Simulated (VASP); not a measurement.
InPPd5: single point with PBE

The system is InPPd5.

```
CELL_PARAMETERS angstrom
3.95301 0.00000 0.00000
0.00000 3.95301 0.00000
0.00000 0.00000 6.97024
ATOMIC_POSITIONS crystal
In 0.49882 0.49663 0.99985
Pd 0.00021 0.99959 0.99223
Pd 0.49911 0.99368 0.71024
Pd 0.49822 0.99783 0.30012
Pd 0.99808 0.49517 0.69804
Pd 0.00362 0.50691 0.30265
P 0.99874 0.00412 0.50600
```

The cell comes from a database or a generator and needn't be the stable form of this composition.

The cell isn't the ideal one: atoms moved at random, drawn with an rms of 0.05 Å.

```json
{
  "Program": "VASP 6.6.1",
  "Task": "single point",
  "Functional": "PBE",
  "Potentials or basis": "VASP PAW PBE potentials, release 64 (In_d, Pd, P)",
  "Cutoff": "520 eV",
  "k mesh": "7 × 7 × 4",
  "Occupations": "fermi-dirac, width 0.05 eV",
  "Spin": "no spin polarisation"
}
```

```
Pressure               : 3.8 GPa
Largest force          : 0.647 eV/Å
Band gap on the k mesh : none (metal or under the smearing width)
```

Forces on the atoms (eV/Å):
```
In   0.047  0.028  0.281
Pd  -0.046 -0.042  0.644
Pd  -0.013  0.053 -0.589
Pd   0.147  0.215  0.109
Pd   0.019  0.146  0.228
Pd  -0.151 -0.261 -0.281
P   -0.002 -0.140 -0.392
```

Stress tensor (GPa, compression positive):
```
 3.73  0.03 -0.12
 0.03  4.08  0.01
-0.12  0.01  3.64
```

Levels at points of the mesh, in eV from the Fermi level:
| k point | band 31 | band 32 | band 33 | band 34 | band 35 | band 36 | band 37 | band 38 |
| --- | --- | --- | --- | --- | --- | --- | --- | --- |
| (0.00, 0.00, 0.00) | -1.28 | -0.56 | -0.43 | -0.31 | -0.24 | 2.40 | 3.09 | 4.52 |
| (0.00, 0.00, 0.50) | -0.73 | -0.56 | -0.42 | 1.09 | 1.54 | 1.55 | 2.53 | 2.53 |

Wall time 5.1 min on 1 thread of Intel(R) Xeon(R) Platinum 8488C (Sapphire Rapids), on a shared host, peak memory 0.5 GiB.
